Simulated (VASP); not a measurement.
# CrRe3 (Pm-3m) in VASP: single point with r2SCAN

Aim: the single point of CrRe3 with r2SCAN.

Program: VASP 6.6.1. These are calculated values, not measurements. Logs are shortened: lines on timing, memory, paths and dates and some standing lists are left out, and cuts for length are marked.

### Step 1. The cell of the first run

It takes space group Pm-3m (No. 221, cubic). Conventional cell: a = 3.864 Å, b = 3.864 Å, c = 3.864 Å, α = 90.00°, β = 90.00°, γ = 90.00°. Within 3.6 Å of Cr (site symmetry m-3m) lie 12 Re at 2.73 Å. Within 3.6 Å of Re (site symmetry 4/mmm) lie 4 Cr at 2.73 Å and 8 Re at 2.73 Å. Re (site symmetry 4/mmm) has 4 Cr at 2.73 Å and 8 Re at 2.73 Å within 3.6 Å.

### Step 2. Single point, r2SCAN

The input, POSCAR:

```
CrRe3
1.0
    7.7271000000      0.0000000000      0.0000000000
    0.0000000000      3.8635500000      0.0000000000
    0.0000000000      0.0000000000      3.8635500000
Cr Re
2 6
Direct
    0.0000000000      0.0000000000      0.0000000000
    0.5000000000      0.0000000000      0.0000000000
    0.0000000000      0.5000000000      0.5000000000
    0.2500000000      0.0000000000      0.5000000000
    0.2500000000      0.5000000000      0.0000000000
    0.5000000000      0.5000000000      0.5000000000
    0.7500000000      0.0000000000      0.5000000000
    0.7500000000      0.5000000000      0.0000000000
```

The input, INCAR.step1:

```
SYSTEM = CrRe3
ALGO = Normal
EDIFF = 1E-4
ENCUT = 520
GGA = PE
ISMEAR = -1
LASPH = .True.
LCHARG = .False.
LREAL = .False.
LWAVE = .True.
NBANDS = 43
NELM = 60
PREC = Accurate
SIGMA = 0.1
```

The input, INCAR.step2:

```
SYSTEM = CrRe3
ALGO = Normal
EDIFF = 1E-6
ENCUT = 520
ISIF = 2
ISMEAR = -1
ISTART = 1
LASPH = .True.
LCHARG = .False.
LMIXTAU = .True.
LREAL = .False.
LWAVE = .False.
METAGGA = R2SCAN
NBANDS = 43
NELM = 60
PREC = Accurate
SIGMA = 0.1
```

The input, KPOINTS:

```
k-points
0
Gamma
  3 6 6
  0 0 0
```

Potentials or basis: VASP PAW PBE potentials, release 64 (Cr_pv, Re).

Started as:

```bash
> cat potpaw_PBE.64/Cr_pv/POTCAR potpaw_PBE.64/Re/POTCAR > POTCAR
> cp INCAR.step1 INCAR
> mpirun -np 1 vasp_std > vasp.out
> cp INCAR.step2 INCAR
> mpirun -np 1 vasp_std > vasp.out
```

OUTCAR:

```text
SYSTEM = CrRe3
   EDIFF = 1E-6
   ENCUT = 520
   ISIF = 2
   ISMEAR = -1
   ISTART = 1
   LASPH = .True.
   LREAL = .False.
   METAGGA = R2SCAN
   NELM = 60
   PREC = Accurate

 ion  position               nearest neighbor table
   1  0.000  0.000  0.000-   3 2.73   4 2.73   5 2.73   7 2.73   8 2.73   3 2.73   4 2.73   7 2.73
                             3 2.73   5 2.73   8 2.73   3 2.73
   2  0.500  0.000  0.000-   4 2.73   5 2.73   6 2.73   7 2.73   8 2.73   4 2.73   6 2.73   7 2.73
                             5 2.73   6 2.73   8 2.73   6 2.73
   3  0.000  0.500  0.500-   1 2.73   4 2.73   5 2.73   7 2.73   8 2.73   1 2.73   5 2.73   8 2.73
                             1 2.73   4 2.73   7 2.73   1 2.73
   4  0.250  0.000  0.500-   1 2.73   2 2.73   3 2.73   5 2.73   6 2.73   1 2.73   2 2.73   5 2.73
                             3 2.73   5 2.73   6 2.73   5 2.73
   5  0.250  0.500  0.000-   1 2.73   2 2.73   3 2.73   4 2.73   6 2.73   3 2.73   4 2.73   6 2.73
                             1 2.73   2 2.73   4 2.73   4 2.73
   6  0.500  0.500  0.500-   2 2.73   4 2.73   5 2.73   7 2.73   8 2.73   2 2.73   5 2.73   8 2.73
                             2 2.73   4 2.73   7 2.73   2 2.73
   7  0.750  0.000  0.500-   1 2.73   2 2.73   3 2.73   6 2.73   8 2.73   1 2.73   2 2.73   8 2.73
                             3 2.73   6 2.73   8 2.73   8 2.73
   8  0.750  0.500  0.000-   1 2.73   2 2.73   3 2.73   6 2.73   7 2.73   3 2.73   6 2.73   7 2.73
                             1 2.73   2 2.73   7 2.73   7 2.73

  LATTYP: Found a simple tetragonal cell.
 ALAT       =     3.8635500000
 C/A-ratio  =     2.0000000000

  Lattice vectors:

 A1 = (   0.0000000000,   3.8635500000,   0.0000000000)
 A2 = (   0.0000000000,   0.0000000000,   3.8635500000)
 A3 = (   7.7271000000,   0.0000000000,   0.0000000000)

Analysis of symmetry for initial positions (statically):
=====================================================================
 Subroutine PRICEL returns following result:

  LATTYP: Found a simple cubic cell.
 ALAT       =     3.8635500000

  Lattice vectors:

 A1 = (   3.8635500000,   0.0000000000,   0.0000000000)
 A2 = (   0.0000000000,   3.8635500000,   0.0000000000)
 A3 = (   0.0000000000,   0.0000000000,   3.8635500000)

   2 primitive cells build up your supercell.

 Routine SETGRP: Setting up the symmetry group for a
 simple tetragonal supercell.

 Subroutine GETGRP returns: Found 16 space group operations
 (whereof 16 operations were pure point group operations)
 out of a pool of 16 trial point group operations.

The static configuration has the point symmetry D_4h.

Analysis of symmetry for dynamics (positions and initial velocities):
=====================================================================
 Subroutine PRICEL returns following result:

  LATTYP: Found a simple cubic cell.
 ALAT       =     3.8635500000

  Lattice vectors:

 A1 = (   3.8635500000,   0.0000000000,   0.0000000000)
 A2 = (   0.0000000000,   3.8635500000,   0.0000000000)
 A3 = (   0.0000000000,   0.0000000000,   3.8635500000)

   2 primitive cells build up your supercell.

 Routine SETGRP: Setting up the symmetry group for a
 simple tetragonal supercell.

 Subroutine GETGRP returns: Found 16 space group operations
 (whereof 16 operations were pure point group operations)
 out of a pool of 16 trial point group operations.

The dynamic configuration has the point symmetry D_4h.

 Subroutine INISYM returns: Found 16 space group operations
 (whereof 16 operations are pure point group operations),
 and found     2 'primitive' translations

----------------------------------------------------------------------------------------

                                     Primitive cell

  volume of cell :      57.6713

  direct lattice vectors                    reciprocal lattice vectors
     3.863550000  0.000000000  0.000000000     0.258829315  0.000000000  0.000000000
     0.000000000  3.863550000  0.000000000     0.000000000  0.258829315  0.000000000
     0.000000000  0.000000000  3.863550000     0.000000000  0.000000000  0.258829315

  length of vectors
     3.863550000  3.863550000  3.863550000     0.258829315  0.258829315  0.258829315

  position of ions in fractional coordinates (direct lattice)
     0.000000000  0.000000000  0.000000000
     0.000000000  0.500000000  0.500000000
     0.500000000  0.000000000  0.500000000
     0.500000000  0.500000000  0.000000000

  ion indices of the primitive-cell ions
   primitive index   ion index
                 1           1
                 2           3
                 3           4
                 4           5

----------------------------------------------------------------------------------------

 KPOINTS: k-points

Automatic generation of k-mesh.
 Grid dimensions read from file:
 generate k-points for:    3    6    6

 Generating k-lattice:

  Cartesian coordinates                     Fractional coordinates (reciprocal lattice)
     0.043138219  0.000000000  0.000000000     0.333333333  0.000000000  0.000000000
     0.000000000  0.043138219  0.000000000     0.000000000  0.166666667  0.000000000
     0.000000000  0.000000000  0.043138219     0.000000000  0.000000000  0.166666667

  Length of vectors
     0.043138219  0.043138219  0.043138219

  Shift w.r.t. Gamma in fractional coordinates (k-lattice)
     0.000000000  0.000000000  0.000000000

 Subroutine IBZKPT returns following result:
 ===========================================

 Found     20 irreducible k-points:

 Following reciprocal coordinates:
            Coordinates               Weight
  0.000000  0.000000  0.000000      1.000000
  0.333333  0.000000  0.000000      2.000000
  0.000000  0.166667  0.000000      4.000000
  0.333333  0.166667  0.000000      8.000000
  0.000000  0.333333  0.000000      4.000000
  0.333333  0.333333  0.000000      8.000000
[... 12 lines left out ...]
  0.000000  0.500000  0.500000      1.000000
  0.333333  0.500000  0.500000      2.000000
   k-points           NKPTS =     20   k-points in BZ     NKDIM =     20   number of bands    NBANDS=     43
   number of dos      NEDOS =    301   number of ions     NIONS =      8
   total plane-waves  NPLWV =  54000
   dimension x,y,z NGX =    60 NGY =   30 NGZ =   30
   dimension x,y,z NGXF=   120 NGYF=   60 NGZF=   60
   ions per type =               2   6
   NGX,Y,Z   is equivalent  to a cutoff of  12.91, 12.91, 12.91 a.u.
   NGXF,Y,Z  is equivalent  to a cutoff of  25.82, 25.82, 25.82 a.u.
 SYSTEM =  CrRe3
   PREC   = accura    normal or accurate (medium, high low for compatibility)
   ISTART =      1    job   : 0-new  1-cont  2-samecut
   ICHARG =      0    charge: 1-file 2-atom 10-const
   ISPIN  =      1    spin polarized calculation?
   LNONCOLLINEAR =      F non collinear calculations
   LSORBIT =      F    spin-orbit coupling
   LASPH  =      T    aspherical Exc in radial PAW
   ENCUT  =  520.0 eV  38.22 Ry    6.18 a.u.  14.37  7.18  7.18*2*pi/ulx,y,z
   NELM   =     60;   NELMIN=  2; NELMDL=  0     # of ELM steps
   EDIFF  = 0.1E-05   stopping-criterion for ELM
   LREAL  =      F    real-space projection
   EDIFFG = 0.1E-04   stopping-criterion for IOM
   NSW    =      0    number of steps for IOM
   IBRION =     -1    ionic relax: 0-MD 1-quasi-New 2-CG
   NFREE  =      0    steps in history (QN), initial steepest desc. (CG)
   ISIF   =      2    stress and relaxation
   ISYM   =      2    0-nonsym 1-usesym 2-fastsym
   POTIM  = 0.5000    time-step for ionic-motion
   TEBEG  =    0.0;   TEEND  =   0.0 temperature during run
   PSTRESS=    0.0 pullay stress
   NELECT =      66.0000    total number of electrons
   NUPDOWN=      -1.0000    fix difference up-down
   EMIN   =  10.00;   EMAX   =-10.00  energy-range for DOS
   EFERMI =   0.00;   METHOD = LEGACY
   ISMEAR =    -1;   SIGMA  =   0.10  broadening in eV -4-tet -1-fermi 0-gaus
   EFERMI_NEDOS =   21; number of points for ismear=-14 and -15
   IALGO  =     38    algorithm
   IMIX   =      4    mixing-type and parameters
     AMIX     =   0.40;   BMIX     =  1.00
     AMIX_MAG =   1.60;   BMIX_MAG =  1.00
  volume/ion in A,a.u.               =      14.42        97.30
  Fermi-wavevector in a.u.,A,eV,Ry     =   1.359126  2.568375 25.132988  1.847223
  Thomas-Fermi vector in A             =   2.485900
   LORBIT       =      0    0 simple, 1 ext, 2 COOP (PROOUT), +10 PAW based schemes
   METAGGA = R2SCAN    functional components
   LHFCALC =     F    Hartree Fock is set to
   AEXX    =    0.0000 exact exchange contribution
   IVDW    =     0    specifies the selected vdW correction
   LEPSILON=     F    determine dielectric tensor
   LRPA    =     F    only Hartree local field effects (RPA)
 non-spin polarized calculation
  energy-cutoff  :      520.00
  volume of cell :      115.34
 maximum number of plane-waves:      3164
 NGX is ok and might be reduce to    60
   NGX = 29   NGY = 15   NGZ = 15

 number of electron      65.9999996 magnetization

 Free energy of the ion-electron system (eV)
  ---------------------------------------------------
  ext. energy  EPLUGINS =         0.00000000
  ---------------------------------------------------
  free energy    TOTEN  =      -343.20635219 eV

  energy without entropy =     -342.96978965  energy(sigma->0) =     -343.08807092

 E-fermi :   8.1357     XC(G=0): -14.7574

 val. band max:        8.0063095637   @ k =   0.0000   0.5000   0.5000
 cond. band min:       8.1530093980   @ k =   0.3333   0.5000   0.3333
 fundamental gap:      0.1466998343
 Fermi energy:         8.1356727448

 k-point     1 :       0.0000    0.0000    0.0000
  band No.  band energies     occupation
      1     -36.4813      2.00000
      2     -36.4732      2.00000
      3     -36.4732      2.00000
      4     -36.4706      2.00000
      5     -36.4706      2.00000
      6     -36.4706      2.00000
[... 35 lines left out ...]
     42      11.1867      0.00000
     43      11.1973      0.00000
[... 833 lines left out ...]
      3     -36.4752      2.00000
      4     -36.4746      2.00000
      5     -36.4746      2.00000
      6     -36.4742      2.00000
[... 35 lines left out ...]
     42      10.3533      0.00000
     43      10.7110      0.00000

------------------------ aborting loop because EDIFF is reached ----------------------------------------

  FORCE on cell =-STRESS in cart. coord.  units (eV):
  Direction    XX          YY          ZZ          XY          YZ          ZX
  --------------------------------------------------------------------------------------
  -------------------------------------------------------------------------------------
  Total       -6.3146016     -6.3156550     -6.3156550      0.0000000      0.0000000     -0.0000000
  in kB      -87.7135995    -87.7282310    -87.7282310      0.0000000      0.0000000     -0.0000000
  external PRESSURE =     -87.7233538 kB  Pullay stress =       0.0000000 kB

 VOLUME and BASIS-vectors are now :
 -----------------------------------------------------------------------------
  energy-cutoff  :      520.00
  volume of cell :      115.34
      direct lattice vectors                 reciprocal lattice vectors
     7.727100000  0.000000000  0.000000000     0.129414658  0.000000000  0.000000000
     0.000000000  3.863550000  0.000000000     0.000000000  0.258829315  0.000000000
     0.000000000  0.000000000  3.863550000     0.000000000  0.000000000  0.258829315

 POSITION                                       TOTAL-FORCE (eV/Angst)
 -----------------------------------------------------------------------------------
      0.00000      0.00000      0.00000        -0.000000      0.000000      0.000000
      3.86355      0.00000      0.00000        -0.000000     -0.000000     -0.000000
      0.00000      1.93178      1.93178        -0.000000      0.000000      0.000000
      1.93178      0.00000      1.93178         0.000000      0.000000      0.000000
      1.93178      1.93178      0.00000         0.000000      0.000000      0.000000
      3.86355      1.93178      1.93178        -0.000000     -0.000000     -0.000000
      5.79533      0.00000      1.93178         0.000000      0.000000      0.000000
      5.79533      1.93178      0.00000         0.000000      0.000000      0.000000
 -----------------------------------------------------------------------------------
    total drift:                                0.000000     -0.000000     -0.000000

  FREE ENERGIE OF THE ION-ELECTRON SYSTEM (eV)
  ---------------------------------------------------
  free  energy   TOTEN  =      -343.2063521856 eV

  energy  without entropy=     -342.9697896527  energy(sigma->0) =     -343.08807092
```

Wall time 19 min (1 thread of AMD EPYC 7R43 (Zen 3), shared host); peak memory 0.25 GiB.

Results:

```
Free energy            : -343.2064 eV
Pressure               : -8.8 GPa
Band gap on the k mesh : zero (bands 33 and 34 overlap by 1.60 eV)
```

Caveat: the cell stands under tension; the PAW data sets were made with another functional, which shifts forces and pressure a little; spin-orbit coupling is left out, which moves the levels of the heavy elements; the run has no spin polarisation. Spin polarisation is off, so any magnetic state and its effect on volume and gap are missing.
